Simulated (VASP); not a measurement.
# Mn3IrN (P4/mmm) in VASP: notebook

The runs below take Mn3IrN through single point, with PBEsol.

Everything below comes from runs of VASP 6.6.1. Logs are shortened: lines on timing, memory, paths and dates and some standing lists are left out, and cuts for length are marked.

## Step 1: The cell of the first run

It takes space group P4/mmm (No. 123, tetragonal). Conventional cell: a = 3.768 Å, b = 3.768 Å, c = 3.679 Å, α = 90.00°, β = 90.00°, γ = 90.00°. Mn (site symmetry mmm) has 2 N at 1.88 Å within 2.5 Å. Mn (site symmetry 4/mmm) has 2 N at 1.84 Å within 2.4 Å. Ir (site symmetry 4/mmm) has 12 Mn at 2.63 to 2.66 Å and 8 N at 3.24 Å within 3.5 Å. N (site symmetry 4/mmm) has 6 Mn at 1.84 to 1.88 Å within 2.4 Å.

## Step 2: Single point, PBEsol (biaxial strain in the a-b plane: +1.5 %)

INCAR

```
  PREC = Accurate
  ENCUT = 520
  EDIFF = 1E-6
  ISMEAR = 0
  SIGMA = 0.1
  LREAL = F
  LASPH = T
  NELM = 60
  ALGO = Normal
  ISIF = 2
  LWAVE = F
  LCHARG = F
  GGA = PS
  NBANDS = 34
```

KPOINTS

```
Automatic mesh
0
Gamma
  10 10 10
```

POSCAR

```
Mn3IrN
1.0
    3.7683898289      0.0000000000      0.0000000000
    0.0000000000      3.7683898289      0.0000000000
    0.0000000000      0.0000000000      3.6792850448
Mn Ir N
3 1 1
Direct
    0.0000000000      0.5000000000      0.5000000000
    0.5000000000      0.0000000000      0.5000000000
    0.5000000000      0.5000000000      0.0000000000
    0.0000000000      0.0000000000      0.0000000000
    0.5000000000      0.5000000000      0.5000000000
```

Potentials or basis: VASP PAW PBE potentials, release 64 (Mn_pv, Ir, N).

The run is started by

```console
$ cat potpaw_PBE.64/Mn_pv/POTCAR potpaw_PBE.64/Ir/POTCAR potpaw_PBE.64/N/POTCAR > POTCAR
$ mpirun -np 1 vasp_std > vasp.out
```

OUTCAR:

```text
PREC = Accurate
   ENCUT = 520
   EDIFF = 1E-6
   ISMEAR = 0
   LREAL = F
   LASPH = T
   NELM = 60
   ISIF = 2
   GGA = PS

 ion  position               nearest neighbor table
   1  0.000  0.500  0.500-   5 1.88   5 1.88   3 2.63   3 2.63   4 2.63   4 2.63   4 2.63   3 2.63
                             4 2.63   3 2.63   2 2.66   2 2.66   2 2.66   2 2.66
   2  0.500  0.000  0.500-   5 1.88   5 1.88   3 2.63   3 2.63   4 2.63   3 2.63   4 2.63   3 2.63
                             4 2.63   4 2.63   1 2.66   1 2.66   1 2.66   1 2.66
   3  0.500  0.500  0.000-   5 1.84   5 1.84   1 2.63   1 2.63   2 2.63   2 2.63   2 2.63   2 2.63
                             1 2.63   1 2.63   4 2.66   4 2.66   4 2.66   4 2.66
   4  0.000  0.000  0.000-   1 2.63   2 2.63   1 2.63   2 2.63   1 2.63   1 2.63   2 2.63   2 2.63
                             3 2.66   3 2.66   3 2.66   3 2.66
   5  0.500  0.500  0.500-   3 1.84   3 1.84   1 1.88   2 1.88   2 1.88   1 1.88

  LATTYP: Found a simple tetragonal cell.
 ALAT       =     3.7683898289
 C/A-ratio  =     0.9763546798

  Lattice vectors:

 A1 = (   3.7683898289,   0.0000000000,   0.0000000000)
 A2 = (   0.0000000000,   3.7683898289,   0.0000000000)
 A3 = (   0.0000000000,   0.0000000000,   3.6792850448)

Analysis of symmetry for initial positions (statically):
=====================================================================
 Subroutine PRICEL returns:
 Original cell was already a primitive cell.

 Routine SETGRP: Setting up the symmetry group for a
 simple tetragonal supercell.

 Subroutine GETGRP returns: Found 16 space group operations
 (whereof 16 operations were pure point group operations)
 out of a pool of 16 trial point group operations.

The static configuration has the point symmetry D_4h.

Analysis of symmetry for dynamics (positions and initial velocities):
=====================================================================
 Subroutine PRICEL returns:
 Original cell was already a primitive cell.

 Routine SETGRP: Setting up the symmetry group for a
 simple tetragonal supercell.

 Subroutine GETGRP returns: Found 16 space group operations
 (whereof 16 operations were pure point group operations)
 out of a pool of 16 trial point group operations.

The dynamic configuration has the point symmetry D_4h.

 Subroutine INISYM returns: Found 16 space group operations
 (whereof 16 operations are pure point group operations),
 and found     1 'primitive' translations

----------------------------------------------------------------------------------------

                                     Primitive cell

  volume of cell :      52.2487

  direct lattice vectors                    reciprocal lattice vectors
     3.768389829  0.000000000  0.000000000     0.265365327  0.000000000  0.000000000
     0.000000000  3.768389829  0.000000000     0.000000000  0.265365327  0.000000000
     0.000000000  0.000000000  3.679285045     0.000000000  0.000000000  0.271791935

  length of vectors
     3.768389829  3.768389829  3.679285045     0.265365327  0.265365327  0.271791935

  position of ions in fractional coordinates (direct lattice)
     0.000000000  0.500000000  0.500000000
     0.500000000  0.000000000  0.500000000
     0.500000000  0.500000000  0.000000000
     0.000000000  0.000000000  0.000000000
     0.500000000  0.500000000  0.500000000

  ion indices of the primitive-cell ions
   primitive index   ion index
                 1           1
                 2           2
                 3           3
                 4           4
                 5           5

----------------------------------------------------------------------------------------

 KPOINTS: Automatic mesh

Automatic generation of k-mesh.
 Grid dimensions read from file:
 generate k-points for:   10   10   10

 Generating k-lattice:

  Cartesian coordinates                     Fractional coordinates (reciprocal lattice)
     0.026536533  0.000000000  0.000000000     0.100000000  0.000000000  0.000000000
     0.000000000  0.026536533  0.000000000     0.000000000  0.100000000  0.000000000
     0.000000000  0.000000000  0.027179193     0.000000000  0.000000000  0.100000000

  Length of vectors
     0.026536533  0.026536533  0.027179193

  Shift w.r.t. Gamma in fractional coordinates (k-lattice)
     0.000000000  0.000000000  0.000000000

 Subroutine IBZKPT returns following result:
 ===========================================

 Found    126 irreducible k-points:

 Following reciprocal coordinates:
            Coordinates               Weight
  0.000000  0.000000  0.000000      1.000000
  0.100000  0.000000  0.000000      4.000000
  0.200000  0.000000  0.000000      4.000000
  0.300000  0.000000  0.000000      4.000000
  0.400000  0.000000  0.000000      4.000000
  0.500000  0.000000  0.000000      2.000000
[... 16 lines left out ...]
  0.100000  0.000000  0.100000      8.000000
  0.200000  0.000000  0.100000      8.000000
 [... further k-points ...]
   k-points           NKPTS =    126   k-points in BZ     NKDIM =    126   number of bands    NBANDS=     34
   number of dos      NEDOS =    301   number of ions     NIONS =      5
   total plane-waves  NPLWV =  21952
   dimension x,y,z NGX =    28 NGY =   28 NGZ =   28
   dimension x,y,z NGXF=    56 NGYF=   56 NGZF=   56
   ions per type =               3   1   1
   NGX,Y,Z   is equivalent  to a cutoff of  12.35, 12.35, 12.65 a.u.
   NGXF,Y,Z  is equivalent  to a cutoff of  24.70, 24.70, 25.30 a.u.
 SYSTEM =  unknown system
   PREC   = accura    normal or accurate (medium, high low for compatibility)
   ISTART =      0    job   : 0-new  1-cont  2-samecut
   ICHARG =      2    charge: 1-file 2-atom 10-const
   ISPIN  =      1    spin polarized calculation?
   LNONCOLLINEAR =      F non collinear calculations
   LSORBIT =      F    spin-orbit coupling
   LASPH  =      T    aspherical Exc in radial PAW
   ENCUT  =  520.0 eV  38.22 Ry    6.18 a.u.   7.01  7.01  6.84*2*pi/ulx,y,z
   NELM   =     60;   NELMIN=  2; NELMDL= -5     # of ELM steps
   EDIFF  = 0.1E-05   stopping-criterion for ELM
   LREAL  =      F    real-space projection
   EDIFFG = 0.1E-04   stopping-criterion for IOM
   NSW    =      0    number of steps for IOM
   IBRION =     -1    ionic relax: 0-MD 1-quasi-New 2-CG
   NFREE  =      0    steps in history (QN), initial steepest desc. (CG)
   ISIF   =      2    stress and relaxation
   ISYM   =      2    0-nonsym 1-usesym 2-fastsym
   POTIM  = 0.5000    time-step for ionic-motion
   TEBEG  =    0.0;   TEEND  =   0.0 temperature during run
   PSTRESS=    0.0 pullay stress
   NELECT =      53.0000    total number of electrons
   NUPDOWN=      -1.0000    fix difference up-down
   EMIN   =  10.00;   EMAX   =-10.00  energy-range for DOS
   EFERMI =   0.00;   METHOD = LEGACY
   ISMEAR =     0;   SIGMA  =   0.10  broadening in eV -4-tet -1-fermi 0-gaus
   EFERMI_NEDOS =   21; number of points for ismear=-14 and -15
   IALGO  =     38    algorithm
   IMIX   =      4    mixing-type and parameters
     AMIX     =   0.40;   BMIX     =  1.00
     AMIX_MAG =   1.60;   BMIX_MAG =  1.00
  volume/ion in A,a.u.               =      10.45        70.52
  Fermi-wavevector in a.u.,A,eV,Ry     =   1.644909  3.108426 36.813612  2.705724
  Thomas-Fermi vector in A             =   2.734795
   LORBIT       =      0    0 simple, 1 ext, 2 COOP (PROOUT), +10 PAW based schemes
   GGA     = PS    functional components
   LHFCALC =     F    Hartree Fock is set to
   AEXX    =    0.0000 exact exchange contribution
   IVDW    =     0    specifies the selected vdW correction
   LEPSILON=     F    determine dielectric tensor
   LRPA    =     F    only Hartree local field effects (RPA)
 non-spin polarized calculation
 Gauss-broadening in eV      SIGMA  =   0.10
  energy-cutoff  :      520.00
  volume of cell :       52.25
 maximum number of plane-waves:      1424
   NGX = 15   NGY = 15   NGZ = 13

 number of electron      53.0000064 magnetization

 Free energy of the ion-electron system (eV)
  ---------------------------------------------------
  ext. energy  EPLUGINS =         0.00000000
  ---------------------------------------------------
  free energy    TOTEN  =       -48.77889833 eV

  energy without entropy =      -48.74372839  energy(sigma->0) =      -48.76131336

 E-fermi :  10.2855     XC(G=0): -14.0659

 val. band max:       10.2811546960   @ k =   0.5000   0.1000   0.4000
 cond. band min:      10.2883826545   @ k =   0.3000   0.1000   0.1000
 fundamental gap:      0.0072279585
 Fermi energy:        10.2854873416

 k-point     1 :       0.0000    0.0000    0.0000
  band No.  band energies     occupation
      1     -38.3818      2.00000
      2     -38.3351      2.00000
      3     -38.3351      2.00000
      4     -37.8319      2.00000
      5     -37.8319      2.00000
      6     -37.8041      2.00000
[... 26 lines left out ...]
     33      11.9769      0.00000
     34      14.0826      0.00000

 k-point     2 :       0.1000    0.0000    0.0000
  band No.  band energies     occupation
      1     -38.3799      2.00000
      2     -38.3332      2.00000
      3     -38.3318      2.00000
      4     -37.8345      2.00000
      5     -37.8338      2.00000
      6     -37.8065      2.00000
[... 26 lines left out ...]
     33      11.9761      0.00000
     34      14.0915      0.00000

 k-point     3 :       0.2000    0.0000    0.0000
  band No.  band energies     occupation
      1     -38.3750      2.00000
      2     -38.3284      2.00000
      3     -38.3229      2.00000
      4     -37.8433      2.00000
      5     -37.8389      2.00000
      6     -37.8118      2.00000
[... 26 lines left out ...]
     33      11.9742      0.00000
     34      14.1337      0.00000
[... 704 lines left out ...]
 k-point    23 :       0.1000    0.0000    0.1000
  band No.  band energies     occupation
      1     -38.3816      2.00000
      2     -38.3309      2.00000
      3     -38.3255      2.00000
      4     -37.8348      2.00000
      5     -37.8340      2.00000
      6     -37.8206      2.00000
[... 26 lines left out ...]
     33      11.7800      0.00000
     34      14.1452      0.00000

 k-point    24 :       0.2000    0.0000    0.1000
  band No.  band energies     occupation
      1     -38.3855      2.00000
      2     -38.3260      2.00000
      3     -38.3087      2.00000
      4     -37.8462      2.00000
      5     -37.8390      2.00000
      6     -37.8328      2.00000
[... 26 lines left out ...]
     33      11.7733      0.00000
     34      14.1656      0.00000

 [... further k-points ...]

------------------------ aborting loop because EDIFF is reached ----------------------------------------

  FORCE on cell =-STRESS in cart. coord.  units (eV):
  Direction    XX          YY          ZZ          XY          YZ          ZX
  --------------------------------------------------------------------------------------
  -------------------------------------------------------------------------------------
  Total       -3.0214810     -3.0214810      0.3253477      0.0000000     -0.0000000      0.0000000
  in kB      -92.6521213    -92.6521213      9.9766170      0.0000000     -0.0000000      0.0000000
  external PRESSURE =     -58.4425419 kB  Pullay stress =       0.0000000 kB

 VOLUME and BASIS-vectors are now :
 -----------------------------------------------------------------------------
  energy-cutoff  :      520.00
  volume of cell :       52.25
      direct lattice vectors                 reciprocal lattice vectors
     3.768389829  0.000000000  0.000000000     0.265365327  0.000000000  0.000000000
     0.000000000  3.768389829  0.000000000     0.000000000  0.265365327  0.000000000
     0.000000000  0.000000000  3.679285045     0.000000000  0.000000000  0.271791935

 POSITION                                       TOTAL-FORCE (eV/Angst)
 -----------------------------------------------------------------------------------
      0.00000      1.88419      1.83964         0.000000      0.000000      0.000000
      1.88419      0.00000      1.83964         0.000000      0.000000      0.000000
      1.88419      1.88419      0.00000         0.000000      0.000000      0.000000
      0.00000      0.00000      0.00000         0.000000      0.000000      0.000000
      1.88419      1.88419      1.83964         0.000000      0.000000      0.000000
 -----------------------------------------------------------------------------------
    total drift:                                0.000000      0.000000      0.000000

  FREE ENERGIE OF THE ION-ELECTRON SYSTEM (eV)
  ---------------------------------------------------
  free  energy   TOTEN  =       -48.7788983262 eV

  energy  without entropy=      -48.7437283879  energy(sigma->0) =      -48.76131336
```

Run time: 5.3 min. Hardware: 1 thread of Intel Xeon 8259CL, shared host; peak memory 0.31 GiB.

What came out:

| Property | Result |
| --- | --- |
| Free energy | -48.7789 eV |
| Pressure | -5.8 GPa |
| Band gap on the k mesh | zero (an odd number of electrons rules out a gap without spin polarisation) |

Caveat: the cell differs from its parent crystal (biaxial strain in the a-b plane: +1.5 %); the stress differs along the axes, from -9 to 1 GPa; the PAW data sets were made with another functional, which shifts forces and pressure a little; spin-orbit coupling is left out, which moves the levels of the heavy elements; the run has no spin polarisation. Spin polarisation is off, so any magnetic state and its effect on volume and gap are missing.

## Step 3: Single point, PBEsol (biaxial strain in the a-b plane: +3.0 %, then relaxed in part)

INCAR

```
PREC = Accurate
ENCUT = 520
EDIFF = 1E-7
ISMEAR = 0
SIGMA = 0.1
LREAL = False
LASPH = True
NELM = 100
ALGO = Normal
ISIF = 2
LWAVE = False
LCHARG = False
GGA = PS
NBANDS = 34
```

KPOINTS

```
regular mesh
0
Gamma
  10 10 10
```

POSCAR: that of step 2 with these lines changed.

```diff
@@ -2,5 +2,5 @@
 1.0
-    3.7683898289      0.0000000000      0.0000000000
-    0.0000000000      3.7683898289      0.0000000000
-    0.0000000000      0.0000000000      3.6792850448
+    3.8240803190      0.0000000000      0.0000000000
+    0.0000000000      3.8240803190      0.0000000000
+    0.0000000000      0.0000000000      3.6530284733
 Mn Ir N
```

Potentials or basis: VASP PAW PBE potentials, release 64 (Mn_pv, Ir, N).

The run is started by

```console
$ cat potpaw_PBE.64/Mn_pv/POTCAR potpaw_PBE.64/Ir/POTCAR potpaw_PBE.64/N/POTCAR > POTCAR
$ mpirun -np 1 vasp_std > vasp.out
```

Wall time 5.9 min (1 thread of Intel Xeon 8259CL, shared host); peak memory 0.32 GiB.

It converged, with:

```yaml
Free_energy: -48.6449 eV
Pressure: -11.8 GPa
Band_gap_on_the_k_mesh: zero (an odd number of electrons rules out a gap without spin polarisation)
```

Stress tensor (GPa, compression positive):
```
-18.00   0.00   0.00
  0.00 -18.00   0.00
  0.00   0.00   0.58
```

Levels at points of the mesh, in eV from the Fermi level:
| k point | band 23 | band 24 | band 25 | band 26 | band 27 | band 28 | band 29 | band 30 | band 31 | band 32 |
| --- | --- | --- | --- | --- | --- | --- | --- | --- | --- | --- |
| (0.00, 0.00, 0.00) | -0.71 | -0.46 | 0.70 | 0.75 | 0.80 | 0.87 | 0.88 | 0.88 | 1.41 | 1.67 |
| (0.50, 0.00, 0.00) | -1.53 | -1.14 | -0.59 | -0.52 | -0.40 | 0.01 | 0.43 | 0.47 | 0.57 | 0.89 |
| (0.50, 0.50, 0.00) | -1.58 | -1.58 | -0.62 | -0.56 | -0.56 | -0.39 | -0.17 | 1.05 | 1.13 | 1.30 |
| (0.00, 0.00, 0.50) | -1.21 | -0.78 | -0.57 | -0.57 | -0.55 | -0.01 | 0.41 | 0.71 | 0.85 | 0.85 |
| (0.50, 0.00, 0.50) | -1.48 | -1.36 | -0.55 | -0.38 | -0.37 | -0.35 | -0.06 | 0.94 | 1.36 | 1.56 |
| (0.50, 0.50, 0.50) | -0.37 | -0.34 | -0.34 | 0.44 | 0.49 | 0.49 | 0.71 | 0.71 | 0.83 | 1.02 |

Caveat: the cell differs from its parent crystal (biaxial strain in the a-b plane: +3.0 %, then relaxed in part); the stress differs along the axes, from -18 to 1 GPa; the PAW data sets were made with another functional, which shifts forces and pressure a little; spin-orbit coupling is left out, which moves the levels of the heavy elements; the run has no spin polarisation.

## Step 4: Single point, PBEsol (biaxial strain in the a-b plane: +3.0 %)

INCAR

```
SYSTEM = Mn3IrN
ALGO = Normal
EDIFF = 1E-7
ENCUT = 520
GGA = PS
ISIF = 2
ISMEAR = 0
LASPH = .True.
LCHARG = .False.
LREAL = .False.
LWAVE = .False.
NBANDS = 34
NELM = 100
PREC = Accurate
SIGMA = 0.1
```

KPOINTS

```
k-points
0
Gamma
  10 10 10
  0 0 0
```

POSCAR: that of step 3 with these lines changed.

```diff
@@ -4,3 +4,3 @@
     0.0000000000      3.8240803190      0.0000000000
-    0.0000000000      0.0000000000      3.6530284733
+    0.0000000000      0.0000000000      3.6458707507
 Mn Ir N
```

The run is started by

```console
$ cat potpaw_PBE.64/Mn_pv/POTCAR potpaw_PBE.64/Ir/POTCAR potpaw_PBE.64/N/POTCAR > POTCAR
$ mpirun -np 1 vasp_std > vasp.out
```

Run time: 5.9 min. Hardware: 1 thread of Intel Xeon 8259CL, shared host; peak memory 0.32 GiB.

It converged, with:

| Quantity | Value |
| --- | --- |
| Free energy | -48.6440 eV |
| Pressure | -11.2 GPa |
| Band gap on the k mesh | zero (an odd number of electrons rules out a gap without spin polarisation) |

Stress tensor (GPa, compression positive):
```
-17.72   0.00   0.00
  0.00 -17.72   0.00
  0.00   0.00   1.85
```

Levels at points of the mesh, in eV from the Fermi level:
| k point | band 24 | band 25 | band 26 | band 27 | band 28 | band 29 | band 30 | band 31 |
| --- | --- | --- | --- | --- | --- | --- | --- | --- |
| (0.00, 0.00, 0.00) | -0.45 | 0.70 | 0.75 | 0.80 | 0.87 | 0.89 | 0.89 | 1.40 |
| (0.50, 0.00, 0.00) | -1.15 | -0.59 | -0.52 | -0.40 | 0.01 | 0.43 | 0.47 | 0.57 |
| (0.50, 0.50, 0.00) | -1.59 | -0.63 | -0.57 | -0.57 | -0.40 | -0.18 | 1.05 | 1.14 |
| (0.00, 0.00, 0.50) | -0.77 | -0.57 | -0.57 | -0.55 | -0.01 | 0.40 | 0.70 | 0.86 |
| (0.50, 0.00, 0.50) | -1.36 | -0.55 | -0.38 | -0.37 | -0.35 | -0.06 | 0.94 | 1.37 |
| (0.50, 0.50, 0.50) | -0.34 | -0.34 | 0.44 | 0.49 | 0.49 | 0.72 | 0.72 | 0.83 |

Caveat: the cell differs from its parent crystal (biaxial strain in the a-b plane: +3.0 %); the stress differs along the axes, from -18 to 2 GPa; the PAW data sets were made with another functional, which shifts forces and pressure a little; spin-orbit coupling is left out, which moves the levels of the heavy elements; the run has no spin polarisation.

## Step 5: Summary

| cell | gap on the mesh (eV) | pressure (GPa) |
| --- | --- | --- |
| a = 3.768, b = 3.768, c = 3.679 Å, 5 atoms | none | -5.8 |
| a = 3.824, b = 3.824, c = 3.653 Å, 5 atoms | none | -11.8 |
| a = 3.824, b = 3.824, c = 3.646 Å, 5 atoms | none | -11.2 |

Alike in all rows: task single point; level PBEsol; potentials or basis VASP PAW PBE potentials, release 64 (Mn_pv, Ir, N); no spin polarisation; k mesh 10 × 10 × 10; cutoff (eV) 520; smearing gaussian 0.1 eV.

Caveats: the PAW data sets were made with another functional, which shifts forces and pressure a little; spin-orbit coupling is left out, which moves the levels of the heavy elements; the run has no spin polarisation; the stress differs along the axes, from -9 to 1 GPa (at least some runs); the stress differs along the axes, from -18 to 1 GPa (at least some runs); the stress differs along the axes, from -18 to 2 GPa (at least some runs).

Total energies depend on the potentials used, so only differences within one code and one set of settings carry meaning.
